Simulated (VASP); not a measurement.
# Cu3Pd (P4/mmm) in VASP: a series of runs, part 2 of 2

VASP 6.6.1. Earlier steps stand in the parts before.

### Step 3. Single point, PBEsol (12.25 Å³/atom)

This run uses another cell than the first one, of 12.25 Å³/atom.

INCAR

```
SYSTEM = Cu3Pd
PREC     = Accurate       ! precision mode
ENCUT    = 600            ! plane-wave cutoff, eV
EDIFF    = 1E-6           ! SCF threshold, eV
ISMEAR   = -1             ! smearing method
SIGMA    = 0.05           ! smearing width, eV
LREAL    = .FALSE.        ! projectors in reciprocal space
LASPH    = .TRUE.         ! aspherical terms in the spheres
NELM     = 120            ! most SCF steps
ALGO     = Normal         ! electronic algorithm
ISIF     = 2              ! what is computed and relaxed
LWAVE    = .FALSE.        ! write WAVECAR
LCHARG   = .FALSE.        ! write CHGCAR
GGA      = PS             ! functional
NBANDS   = 30             ! bands
GGA_COMPAT= .FALSE.
```

KPOINTS

```
regular mesh
0
G
  11 11 11
  0 0 0
```

POSCAR

```
Cu3Pd
1.0
    3.6721871718      0.0000000000      0.0000000000
    0.0000000000      3.6721871718      0.0000000000
    0.0000000000      0.0000000000      3.6344422131
Cu Pd
3 1
Direct
    0.0000000000      0.5000000000      0.5000000000
    0.5000000000      0.0000000000      0.5000000000
    0.5000000000      0.5000000000      0.0000000000
    0.0000000000      0.0000000000      0.0000000000
```

Potentials or basis: VASP PAW PBE potentials, release 64 (Cu, Pd).

Command:

```
> cat potpaw_PBE.64/Cu/POTCAR potpaw_PBE.64/Pd/POTCAR > POTCAR
> mpirun -np 1 vasp_std > vasp.out
```

It took 92 s on 1 thread of Intel Xeon 6975P-C (Granite Rapids), shared host; peak memory 0.32 GiB.

It converged, with:

```
Free energy            : -19.2826 eV
Pressure               : -0.1 GPa
Band gap on the k mesh : zero (an odd number of electrons rules out a gap without spin polarisation)
```

Stress tensor (GPa, compression positive):
```
-0.33  0.00  0.00
 0.00 -0.33  0.00
 0.00  0.00  0.30
```

Levels at points of the mesh, in eV from the Fermi level:
```tsv
k point	band 19	band 20	band 21	band 22	band 23	band 24
(0.00, 0.00, 0.00)	-0.42	-0.37	-0.37	2.00	2.00	2.21
```

Caveat: the PAW data sets were made with another functional, which shifts forces and pressure a little.

### Step 4. Single point, PBEsol (12.63 Å³/atom)

This run uses another cell than the first one, of 12.63 Å³/atom.

INCAR

```
PREC = Accurate
ENCUT = 600
EDIFF = 1E-6
ISMEAR = -1
SIGMA = 0.05
LREAL = F
LASPH = T
NELM = 120
ALGO = Normal
ISIF = 2
LWAVE = F
LCHARG = F
GGA = PS
NBANDS = 30
GGA_COMPAT = F
```

KPOINTS

```
Automatic mesh
0
Gamma
  11 11 11
```

POSCAR

```
Cu3Pd
1.0
    3.7092824823      0.0000000000      0.0000000000
    0.0000000000      3.7092824823      0.0000000000
    0.0000000000      0.0000000000      3.6711562355
Cu Pd
3 1
Direct
    0.0000000000      0.5000000000      0.5000000000
    0.5000000000      0.0000000000      0.5000000000
    0.5000000000      0.5000000000      0.0000000000
    0.0000000000      0.0000000000      0.0000000000
```

Potentials or basis: VASP PAW PBE potentials, release 64 (Cu, Pd).

Command:

```
> cat potpaw_PBE.64/Cu/POTCAR potpaw_PBE.64/Pd/POTCAR > POTCAR
> mpirun -np 1 vasp_std > vasp.out
```

OUTCAR:

```text
PREC = Accurate
   ENCUT = 600
   EDIFF = 1E-6
   ISMEAR = -1
   LREAL = F
   LASPH = T
   NELM = 120
   ISIF = 2
   GGA = PS

 ion  position               nearest neighbor table
   1  0.000  0.500  0.500-   3 2.61   4 2.61   3 2.61   4 2.61   4 2.61   4 2.61   3 2.61   3 2.61
                             2 2.62   2 2.62   2 2.62   2 2.62
   2  0.500  0.000  0.500-   3 2.61   4 2.61   3 2.61   4 2.61   3 2.61   3 2.61   4 2.61   4 2.61
                             1 2.62   1 2.62   1 2.62   1 2.62
   3  0.500  0.500  0.000-   1 2.61   2 2.61   1 2.61   2 2.61   2 2.61   2 2.61   1 2.61   1 2.61
[... 998 lines left out ...]
  -------------------------------------------------------------------------------------
  Total       -1.6328281     -1.6328281     -1.4529672      0.0000000      0.0000000      0.0000000
  in kB      -51.7926769    -51.7926769    -46.0875600      0.0000000      0.0000000      0.0000000
  external PRESSURE =     -49.8909713 kB  Pullay stress =       0.0000000 kB

 VOLUME and BASIS-vectors are now :
 -----------------------------------------------------------------------------
  energy-cutoff  :      600.00
  volume of cell :       50.51
      direct lattice vectors                 reciprocal lattice vectors
     3.709282482  0.000000000  0.000000000     0.269593919  0.000000000  0.000000000
     0.000000000  3.709282482  0.000000000     0.000000000  0.269593919  0.000000000
     0.000000000  0.000000000  3.671156235     0.000000000  0.000000000  0.272393746

 POSITION                                       TOTAL-FORCE (eV/Angst)
 -----------------------------------------------------------------------------------
      0.00000      1.85464      1.83558         0.000000      0.000000      0.000000
      1.85464      0.00000      1.83558         0.000000      0.000000      0.000000
      1.85464      1.85464      0.00000         0.000000      0.000000      0.000000
      0.00000      0.00000      0.00000         0.000000      0.000000      0.000000
 -----------------------------------------------------------------------------------
    total drift:                                0.000000      0.000000     -0.000000

  FREE ENERGIE OF THE ION-ELECTRON SYSTEM (eV)
  ---------------------------------------------------
  free  energy   TOTEN  =       -19.2577167705 eV

  energy  without entropy=      -19.2449130517  energy(sigma->0) =      -19.25131491
```

Run time: 96 s. Hardware: 1 thread of Intel Xeon 6975P-C (Granite Rapids), shared host; peak memory 0.33 GiB.

What came out:

| Property | Result |
| --- | --- |
| Free energy | -19.2577 eV |
| Pressure | -5.0 GPa |
| Band gap on the k mesh | zero (an odd number of electrons rules out a gap without spin polarisation) |

Stress tensor (GPa, compression positive):
```
-5.18  0.00  0.00
 0.00 -5.18  0.00
 0.00  0.00 -4.61
```

Levels at points of the mesh, in eV from the Fermi level:
```
           k point  band 18  band 19  band 20  band 21  band 22  band 23  band 24  band 25
(0.00, 0.00, 0.00)    -0.81    -0.42    -0.38    -0.38     2.02     2.02     2.23     8.15
```

Caveat: the cell stands under tension; the PAW data sets were made with another functional, which shifts forces and pressure a little.

### Step 5. Single point, PBEsol (13.00 Å³/atom)

This run uses another cell than the first one, of 13.00 Å³/atom.

INCAR

```
PREC = Accurate ; ENCUT = 600
EDIFF = 1E-6 ; ISMEAR = -1
SIGMA = 0.05 ; LREAL = False
LASPH = True ; NELM = 120
ALGO = Normal ; ISIF = 2
LWAVE = False ; LCHARG = False
GGA = PS ; NBANDS = 30
GGA_COMPAT = False
```

KPOINTS

```
regular mesh
0
Gamma
  11 11 11
```

POSCAR

```
Cu3Pd
1.0
    3.7456503159      0.0000000000      0.0000000000
    0.0000000000      3.7456503159      0.0000000000
    0.0000000000      0.0000000000      3.7071502586
Cu Pd
3 1
Direct
    0.0000000000      0.5000000000      0.5000000000
    0.5000000000      0.0000000000      0.5000000000
    0.5000000000      0.5000000000      0.0000000000
    0.0000000000      0.0000000000      0.0000000000
```

Command:

```
> cat potpaw_PBE.64/Cu/POTCAR potpaw_PBE.64/Pd/POTCAR > POTCAR
> mpirun -np 1 vasp_std > vasp.out
```

It took 99 s on 1 thread of Intel Xeon 6975P-C (Granite Rapids), shared host; peak memory 0.33 GiB.

The run converged. Its results:

```yaml
Free_energy: -19.1914 eV
Pressure: -9.1 GPa
Band_gap_on_the_k_mesh: zero (an odd number of electrons rules out a gap without spin polarisation)
```

Stress tensor (GPa, compression positive):
```
-9.22  0.00  0.00
 0.00 -9.22  0.00
 0.00  0.00 -8.71
```

Levels at points of the mesh, in eV from the Fermi level:
| k point | band 18 | band 19 | band 20 | band 21 | band 22 | band 23 | band 24 | band 25 |
| --- | --- | --- | --- | --- | --- | --- | --- | --- |
| (0.00, 0.00, 0.00) | -0.80 | -0.43 | -0.38 | -0.38 | 2.04 | 2.04 | 2.24 | 7.94 |

Caveat: the cell stands under tension; the PAW data sets were made with another functional, which shifts forces and pressure a little.

### Step 6. Summary

```csv
cell,gap on the mesh (eV),pressure (GPa)
"a = 3.622, b = 3.622, c = 3.584 Å, 4 atoms",none,8.0
"a = 3.672, b = 3.672, c = 3.634 Å, 4 atoms",none,-0.1
"a = 3.709, b = 3.709, c = 3.671 Å, 4 atoms",none,-5.0
"a = 3.746, b = 3.746, c = 3.707 Å, 4 atoms",none,-9.1
```

Alike in all rows: task single point; level PBEsol; potentials or basis VASP PAW PBE potentials, release 64 (Cu, Pd); no spin polarisation; k mesh 11 × 11 × 11; cutoff (eV) 600; smearing fermi-dirac 0.05 eV.

Caveats: the PAW data sets were made with another functional, which shifts forces and pressure a little; the cell stands under tension (at least some runs); the cell stands under pressure (at least some runs).

Total energies depend on the potentials used, so only differences within one code and one set of settings carry meaning.
